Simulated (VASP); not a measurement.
# Shielding tensors and field gradients of CaCl2

What are the shielding tensors of CaCl2? The cell is of the fluorite type, one of the forms listed for this formula. The start is a computed cell from the Materials Project.

Calculated with VASP 6.6.1; LDA; plane waves and PAW (Ca_sv, Cl), in the first sound run; inputs show where later runs differ.

## 1. The structure

It takes space group Fm-3m (No. 225, cubic). Conventional cell: a = 6.710 Å, b = 6.710 Å, c = 6.710 Å, α = 90.00°, β = 90.00°, γ = 90.00°. Nearest to Ca lie 8 Cl at 2.91 Å. Nearest to Cl lie 4 Ca at 2.91 Å. Farther neighbours and most contacts between anions are not listed.

Coordinates:

```cif
data_structure
_symmetry_space_group_name_H-M 'Fm-3m'
_symmetry_Int_Tables_number 225
_cell_length_a 6.7099
_cell_length_b 6.7099
_cell_length_c 6.7099
_cell_angle_alpha 90.000
_cell_angle_beta 90.000
_cell_angle_gamma 90.000
_cell_volume 302.10
loop_
_atom_site_label
_atom_site_type_symbol
_atom_site_symmetry_multiplicity
_atom_site_Wyckoff_symbol
_atom_site_fract_x
_atom_site_fract_y
_atom_site_fract_z
_atom_site_occupancy
Ca1 Ca 4 a 0.00000 0.00000 0.00000 1
Cl1 Cl 8 c 0.25000 0.25000 0.75000 1
```

## 2. Ground state

A ground-state run shows first whether the cell has a gap, which the response steps need; its size sets how fine their mesh has to be.

Contents of INCAR:

```
SYSTEM = CaCl2
PREC = Accurate
ENCUT = 400
EDIFF = 1E-07
NELM = 100
ISMEAR = 0
SIGMA = 0.01
LREAL = .FALSE.
ALGO = Normal
GGA = CA
NBANDS = 18
LORBIT = 11
LWAVE = .FALSE.
LCHARG = .FALSE.
KPAR = 2
```

Contents of POSCAR:

```
CaCl2
1.0
    0.0000000000      3.3549712600      3.3549712600
    3.3549712600      0.0000000000      3.3549712600
    3.3549712600      3.3549712600      0.0000000000
Ca Cl
1 2
Direct
    0.0000000000      0.0000000000      0.0000000000
    0.7500000000      0.7500000000      0.7500000000
    0.2500000000      0.2500000000      0.2500000000
```

Contents of KPOINTS:

```
Automatic mesh
0
Gamma
5 5 5
0 0 0
```

PAW data sets: Ca_sv and Cl (PBE family, release 64).

Run with:

```sh
$ mpirun -np 2 vasp_std
```

Output:

```text
[banner, memory and clock lines left out]
running    2 mpi-ranks, on    1 nodes
 distrk:  each k-point on    1 cores,    2 groups
 distr:  one band on    1 cores,    1 groups

 POSCAR found type information on POSCAR CaCl
 POSCAR found :  2 types and       3 ions
|                                                                             |
|               ----> ADVICE to this user running VASP <----                  |
|                                                                             |
|     You enforced a specific xc type in the INCAR file but a different       |
|     [... a line on the potential file left out ...]
|     I HOPE YOU KNOW WHAT YOU ARE DOING!                                     |
|                                                                             |

 LDA part: xc-table for (Slater(with rela. corr.)+CA(PZ))
 , standard interpolation
 POSCAR, INCAR and KPOINTS ok, starting setup
 FFT: planning ... GRIDC
 FFT: planning ... GRID_SOFT
 FFT: planning ... GRID
 WAVECAR not read
 entering main loop
       N       E                     dE             d eps       ncg     rms          rms(c)
DAV:   1     0.165399481003E+03    0.16540E+03   -0.10120E+04   360   0.101E+03
DAV:   2    -0.492273295036E+01   -0.17032E+03   -0.16829E+03   476   0.261E+02
DAV:   3    -0.138261804815E+02   -0.89034E+01   -0.88672E+01   414   0.611E+01
DAV:   4    -0.142764782053E+02   -0.45030E+00   -0.44964E+00   666   0.114E+01
DAV:   5    -0.142782254282E+02   -0.17472E-02   -0.17436E-02   464   0.824E-01    0.499E+00
DAV:   6    -0.140885107203E+02    0.18971E+00   -0.42559E-01   406   0.341E+00    0.292E+00
DAV:   7    -0.140669948599E+02    0.21516E-01   -0.11795E-01   502   0.205E+00    0.104E+00
DAV:   8    -0.140662214669E+02    0.77339E-03   -0.14294E-02   484   0.829E-01    0.135E-01
DAV:   9    -0.140665081657E+02   -0.28670E-03   -0.15157E-03   494   0.237E-01    0.642E-02
DAV:  10    -0.140665553957E+02   -0.47230E-04   -0.27642E-04   442   0.104E-01    0.124E-02
DAV:  11    -0.140665567377E+02   -0.13420E-05   -0.23734E-05   526   0.366E-02    0.719E-03
DAV:  12    -0.140665568996E+02   -0.16189E-06   -0.40972E-06   476   0.106E-02    0.244E-03
DAV:  13    -0.140665570015E+02   -0.10186E-06   -0.40066E-07   462   0.514E-03    0.880E-04
DAV:  14    -0.140665570069E+02   -0.54347E-08   -0.11585E-08   272   0.104E-03
   1 F= -.14066557E+02 E0= -.14066557E+02  d E =-.405620E-78
```

Elapsed: 2.4 s, on 2 MPI ranks of Intel Xeon 6975P-C (Granite Rapids), shared host; peak memory 0.27 GiB.

Lines that name or quote the potential files are left out of all logs, and their timing lines are given in words.

Parts of OUTCAR (step 2):

```text
ion  position               nearest neighbor table
   1  0.000  0.000  0.000-   2 2.91   3 2.91   2 2.91   2 2.91   2 2.91   3 2.91   3 2.91   3 2.91

  LATTYP: Found a face centered cubic cell.
 ALAT       =     6.7099425200

 Subroutine GETGRP returns: Found 48 space group operations
 (whereof 48 operations were pure point group operations)

The static configuration has the point symmetry O_h .

 Found     10 irreducible k-points:

   k-points           NKPTS =     10   k-points in BZ     NKDIM =     10   number of bands    NBANDS=     18

   dimension x,y,z NGX =    32 NGY =   32 NGZ =   32
   dimension x,y,z NGXF=    64 NGYF=   64 NGZF=   64

   ENCUT  =  400.0 eV  29.40 Ry    5.42 a.u.   7.74  7.74  7.74*2*pi/ulx,y,z

   NELECT =      24.0000    total number of electrons

 k-points in reciprocal lattice and weights: Automatic mesh
   0.00000000  0.00000000  0.00000000       0.008
   0.20000000  0.00000000  0.00000000       0.064
   0.40000000  0.00000000  0.00000000       0.064
   0.20000000  0.20000000  0.00000000       0.048
   0.40000000  0.20000000  0.00000000       0.192
  -0.40000000  0.20000000  0.00000000       0.192
  -0.20000000  0.20000000  0.00000000       0.096
   0.40000000  0.40000000  0.00000000       0.048
  -0.40000000  0.40000000  0.00000000       0.096
  -0.40000000  0.40000000  0.20000000       0.192

 average (electrostatic) potential at core
       1 -46.7995       2 -92.8725       3 -92.8725

 E-fermi :   0.7702

 k-point     1 :       0.0000    0.0000    0.0000
  band No.  band energies     occupation
    ...
      8      -1.8244      2.00000
      9      -1.8244      2.00000
     10       0.2014      2.00000
     11       0.2014      2.00000
     12       0.2014      2.00000
     13       5.5604      0.00000
     14       5.7843      0.00000
     15       5.7843      0.00000
     16       8.1055      0.00000
     17       8.1055      0.00000
    ...

 k-point     2 :       0.2000    0.0000    0.0000
  band No.  band energies     occupation
    ...
      8      -1.6802      2.00000
      9      -1.6075      2.00000
     10      -0.3121      2.00000
     11      -0.0784      2.00000
     12      -0.0784      2.00000
     13       6.0225      0.00000
     14       6.0225      0.00000
     15       6.3895      0.00000
     16       7.2990      0.00000
     17       7.7791      0.00000
    ...

 k-point     3 :       0.4000    0.0000    0.0000
  band No.  band energies     occupation
    ...
      8      -1.3168      2.00000
      9      -1.2904      2.00000
     10      -0.9762      2.00000
     11      -0.6195      2.00000
     12      -0.6195      2.00000
     13       6.2166      0.00000
     14       6.2166      0.00000
     15       6.7248      0.00000
     16       7.7248      0.00000
     17       7.7248      0.00000
    ...

  Total       -1.6192740     -1.6192740     -1.6192740     -0.0000000      0.0000000      0.0000000
  in kB      -34.3506154    -34.3506154    -34.3506154     -0.0000000      0.0000000      0.0000000
  external PRESSURE =     -34.3506154 kB  Pullay stress =       0.0000000 kB

  energy-cutoff  :      400.00
  volume of cell :       75.53
      direct lattice vectors                 reciprocal lattice vectors
     0.000000000  3.354971260  3.354971260    -0.149032573  0.149032573  0.149032573
     3.354971260  0.000000000  3.354971260     0.149032573 -0.149032573  0.149032573
     3.354971260  3.354971260  0.000000000     0.149032573  0.149032573 -0.149032573

 POSITION                                       TOTAL-FORCE (eV/Angst)
 -----------------------------------------------------------------------------------
      0.00000      0.00000      0.00000         0.000000     -0.000000      0.000000
      5.03246      5.03246      5.03246         0.000000      0.000000      0.000000
      1.67749      1.67749      1.67749        -0.000000      0.000000     -0.000000
 -----------------------------------------------------------------------------------
    total drift:                                0.000000     -0.000000      0.000000

  FREE ENERGIE OF THE ION-ELECTRON SYSTEM (eV)
  ---------------------------------------------------
  free  energy   TOTEN  =       -14.0665570069 eV

  energy  without entropy=      -14.0665570069  energy(sigma->0) =      -14.06655701

 total charge
# of ion       s       p       d       tot
------------------------------------------
    1        2.017   5.834   0.189   8.040
    2        1.578   3.513   0.000   5.091
    3        1.578   3.513   0.000   5.091
--------------------------------------------------
tot          5.173  12.860   0.189  18.222

[... 3 further parts left out ...]
```

The gap is read on the k-mesh alone, so it is an upper bound where the band edges lie off the mesh. The PAW data sets were made with PBE, though LDA sets exist; this is a small mismatch.

This step gave:

```yaml
free_energy_toten: -14.07 eV
fermi_energy: 0.7702 eV
pressure: -3.435 GPa
gap_on_the_k_mesh: 4.747 eV
least_direct_gap_on_the_k_mesh: 4.980 eV
```

The cell has a gap of 4.75 eV on this mesh and a pressure of -3.4 GPa, which holds the misfit of the given cell and coordinates with this functional, and any error of cutoff, mesh and data sets.

[end of part 1 of 3]

[Lines on the potential files, build, host, timing and source positions are cut from VASP's logs without a mark.]

[Logs are printed without paths, hosts, clocks, repeated set-up lines and the standing remarks that a program may print on its own settings, such as how far it seeks lower states.]

[Hosts, paths, dates, database ids (printed as entryN), source tags and the programs' standing remarks are cut or masked in the printed files.]
